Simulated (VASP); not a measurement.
# LiMgBN2 (I-4m2) in VASP: further runs, part 2 of 2

VASP 6.6.1. The steps go on from the part before.

### Step 4. Single point, r2SCAN

Contents of POSCAR:

```
LiMgBN2
1.0
   -1.9096560000      1.9096560000      4.4435220000
    1.9096560000     -1.9096560000      4.4435220000
    1.9096560000      1.9096560000     -4.4435220000
Li Mg B N
1 1 1 2
Direct
    0.2500000000      0.7500000000      0.5000000000
    0.7500000000      0.2500000000      0.5000000000
    0.5000000000      0.5000000000      0.0000000000
    0.6512635000      0.6512635000      0.0000000000
    0.3487365000      0.3487365000      0.0000000000
```

Contents of INCAR.step1:

```
SYSTEM = LiMgBN2
ALGO = Normal ; EDIFF = 1E-4
ENCUT = 520 ; GGA = PE
ISMEAR = 0 ; LASPH = .TRUE.
LCHARG = .FALSE. ; LREAL = .FALSE.
LUSENCCL = .FALSE. ; LWAVE = .TRUE.
NBANDS = 17 ; NELM = 100
PREC = Accurate ; SIGMA = 0.01
```

Contents of INCAR.step2:

```
SYSTEM = LiMgBN2
ALGO = Normal ; EDIFF = 1E-6
ENCUT = 520 ; ISIF = 2
ISMEAR = 0 ; ISTART = 1
LASPH = .TRUE. ; LCHARG = .FALSE.
LMIXTAU = .TRUE. ; LREAL = .FALSE.
LUSENCCL = .FALSE. ; LWAVE = .FALSE.
METAGGA = R2SCAN ; NBANDS = 17
NELM = 100 ; PREC = Accurate
SIGMA = 0.01
```

Contents of KPOINTS:

```
k-points
0
G
  6 6 6
  0 0 0
```

Potentials or basis: VASP PAW PBE potentials, release 64 (Li_sv, Mg, B, N).

Started as:

```
cat potpaw_PBE.64/Li_sv/POTCAR potpaw_PBE.64/Mg/POTCAR potpaw_PBE.64/B/POTCAR potpaw_PBE.64/N/POTCAR > POTCAR
cp INCAR.step1 INCAR
mpirun -np 1 vasp_std > vasp.out
cp INCAR.step2 INCAR
mpirun -np 1 vasp_std > vasp.out
```

OUTCAR:

```text
SYSTEM = LiMgBN2
   EDIFF = 1E-6
   ENCUT = 520
   ISIF = 2
   ISMEAR = 0
   ISTART = 1
   LASPH = .TRUE.
   LREAL = .FALSE.
   METAGGA = R2SCAN
   NELM = 100
   PREC = Accurate

 ion  position               nearest neighbor table
   1  0.250  0.750  0.500-   5 2.10   4 2.10   5 2.10   4 2.10   2 2.70   2 2.70   2 2.70   2 2.70

   2  0.750  0.250  0.500-   5 2.10   4 2.10   5 2.10   4 2.10   1 2.70   1 2.70   1 2.70   1 2.70

   3  0.500  0.500  0.000-   4 1.34   5 1.34
   4  0.651  0.651  0.000-   3 1.34   2 2.10   1 2.10   1 2.10   2 2.10
   5  0.349  0.349  0.000-   3 1.34   2 2.10   1 2.10   1 2.10   2 2.10

  LATTYP: Found a body centered tetragonal cell.
 ALAT       =     3.8193120000
 C/A-ratio  =     2.3268703892

  Lattice vectors:

 A1 = (  -1.9096560000,   1.9096560000,   4.4435220000)
 A2 = (   1.9096560000,  -1.9096560000,   4.4435220000)
 A3 = (   1.9096560000,   1.9096560000,  -4.4435220000)

Analysis of symmetry for initial positions (statically):
=====================================================================
 Subroutine PRICEL returns:
 Original cell was already a primitive cell.

 Routine SETGRP: Setting up the symmetry group for a
 body centered tetragonal supercell.

 Subroutine GETGRP returns: Found  8 space group operations
 (whereof  8 operations were pure point group operations)
 out of a pool of 16 trial point group operations.

The static configuration has the point symmetry D_2d.

Analysis of symmetry for dynamics (positions and initial velocities):
=====================================================================
 Subroutine PRICEL returns:
 Original cell was already a primitive cell.

 Routine SETGRP: Setting up the symmetry group for a
 body centered tetragonal supercell.

 Subroutine GETGRP returns: Found  8 space group operations
 (whereof  8 operations were pure point group operations)
 out of a pool of 16 trial point group operations.

[... 122 lines left out ...]
   EFERMI_NEDOS =   21; number of points for ismear=-14 and -15
   IALGO  =     38    algorithm
   IMIX   =      4    mixing-type and parameters
     AMIX     =   0.40;   BMIX     =  1.00
     AMIX_MAG =   1.60;   BMIX_MAG =  1.00
  volume/ion in A,a.u.               =      12.96        87.48
  Fermi-wavevector in a.u.,A,eV,Ry     =   1.068070  2.018360 15.521172  1.140774
  Thomas-Fermi vector in A             =   2.203707
   LORBIT       =      0    0 simple, 1 ext, 2 COOP (PROOUT), +10 PAW based schemes
   METAGGA = R2SCAN    functional components
   LHFCALC =     F    Hartree Fock is set to
   AEXX    =    0.0000 exact exchange contribution
   IVDW    =     0    specifies the selected vdW correction
   LEPSILON=     F    determine dielectric tensor
   LRPA    =     F    only Hartree local field effects (RPA)
 non-spin polarized calculation
 Gauss-broadening in eV      SIGMA  =   0.01
  energy-cutoff  :      520.00
  volume of cell :       64.82
 maximum number of plane-waves:      1760
   NGX = 19   NGY = 19   NGZ = 19

 number of electron      18.0000000 magnetization

 Free energy of the ion-electron system (eV)
  ---------------------------------------------------
  ext. energy  EPLUGINS =         0.00000000
  ---------------------------------------------------
  free energy    TOTEN  =       -37.73096873 eV

  energy without entropy =      -37.73096873  energy(sigma->0) =      -37.73096873

 E-fermi :   0.7004     XC(G=0):  -9.0462

 val. band max:        0.6376623565   @ k =   0.5000   0.5000   0.5000
 cond. band min:       3.5189408242   @ k =   0.0000   0.0000   0.0000
 fundamental gap:      2.8812784677
 Fermi energy:         0.7003762950

 k-point     1 :       0.0000    0.0000    0.0000
  band No.  band energies     occupation
      1     -44.3042      2.00000
      2     -14.5966      2.00000
      3     -13.5528      2.00000
      4      -4.2925      2.00000
      5      -2.0098      2.00000
      6      -1.5301      2.00000
[... 457 lines left out ...]
      4      -4.0057      2.00000
      5      -2.9129      2.00000
      6      -1.9989      2.00000
[... 9 lines left out ...]
     16      12.7928      0.00000
     17      13.0129      0.00000

 [... further k-points ...]
[... 5 lines left out ...]
  --------------------------------------------------------------------------------------
  -------------------------------------------------------------------------------------
  Total       -1.0959597     -1.0959597     -1.4343985      0.0000000      0.0000000      0.0000000
  in kB      -27.0899090    -27.0899090    -35.4554323      0.0000000      0.0000000      0.0000000
  external PRESSURE =     -29.8784168 kB  Pullay stress =       0.0000000 kB

 VOLUME and BASIS-vectors are now :
 -----------------------------------------------------------------------------
  energy-cutoff  :      520.00
  volume of cell :       64.82
      direct lattice vectors                 reciprocal lattice vectors
    -1.909656000  1.909656000  4.443522000     0.000000000  0.261827261  0.112523354
     1.909656000 -1.909656000  4.443522000     0.261827261  0.000000000  0.112523354
     1.909656000  1.909656000 -4.443522000     0.261827261  0.261827261  0.000000000

 POSITION                                       TOTAL-FORCE (eV/Angst)
 -----------------------------------------------------------------------------------
      1.90966      0.00000      2.22176         0.000000     -0.000000     -0.000000
      0.00000      1.90966      2.22176         0.000000     -0.000000     -0.000000
      0.00000      0.00000      4.44352         0.000000     -0.000000     -0.000000
      0.00000      0.00000      5.78781        -0.000000      0.000000     -0.209297
      0.00000      0.00000      3.09924        -0.000000      0.000000      0.209297
 -----------------------------------------------------------------------------------
    total drift:                               -0.000000      0.000000     -0.000000

  FREE ENERGIE OF THE ION-ELECTRON SYSTEM (eV)
  ---------------------------------------------------
  free  energy   TOTEN  =       -37.7309687316 eV

  energy  without entropy=      -37.7309687316  energy(sigma->0) =      -37.73096873
```

Run time: 2.4 min. Hardware: 1 × NVIDIA H100 80GB with 1 thread of AMD EPYC 7R13 (Zen 3), shared host; peak memory 1.4 GiB.

Results:

| Quantity | Value |
| --- | --- |
| Free energy | -37.7310 eV |
| Largest force | 0.209 eV/Å |
| Band gap on the k mesh | 2.88 eV, indirect (least direct gap 3.82 eV) |

Forces in eV/Å, atoms in the order of the input:
```
Li   0.000  0.000  0.000
Mg   0.000  0.000  0.000
B    0.000  0.000  0.000
N    0.000  0.000 -0.209
N    0.000  0.000  0.209
```

Levels at points of the mesh, in eV from the valence-band top:
```
           k point  band 5  band 6  band 7  band 8  band 9  band 10  band 11  band 12  band 13  band 14
(0.00, 0.00, 0.00)   -2.65   -2.17   -2.17   -1.37   -1.37     2.88     6.59     8.59     8.59     8.99
(0.50, 0.00, 0.00)   -4.21   -2.70   -2.43   -1.13   -0.63     5.76     6.17     7.85     8.43     9.43
(0.50, 0.50, 0.00)   -4.02   -3.41   -3.02   -1.91   -0.45     5.35     6.28     7.28     8.35    10.80
(0.50, 0.50, 0.50)   -3.86   -2.98   -2.98    0.00    0.00     3.82     6.95     7.31     7.31     9.24
```

Caveat: the cutoff is under 1.25 times the usual one of these potentials, so pressure, stress and relaxed cells hold a basis-set (Pulay) error; the PAW data sets were made with another functional, which shifts forces and pressure a little. A k mesh can miss the band edges.

### Step 5. Overview

```tsv
level	potentials or basis	gap on the mesh (eV)	largest force (eV/Å)
LDA	VASP PAW LDA potentials, release 64 (Li_sv, Mg, B, N)	2.40	0.11
PBEsol	VASP PAW PBE potentials, release 64 (Li_sv, Mg, B, N)	2.47	0.13
r2SCAN	VASP PAW PBE potentials, release 64 (Li_sv, Mg, B, N)	2.88	0.21
```

Alike in all rows: task single point; no spin polarisation; cell as given; k mesh 6 × 6 × 6; cutoff (eV) 520; smearing gaussian 0.01 eV.

Caveats: the cutoff is under 1.25 times the usual one of these potentials, so pressure, stress and relaxed cells hold a basis-set (Pulay) error; the PAW data sets were made with another functional, which shifts forces and pressure a little (some runs).

Absolute energies hang on the potentials; compare differences alone.
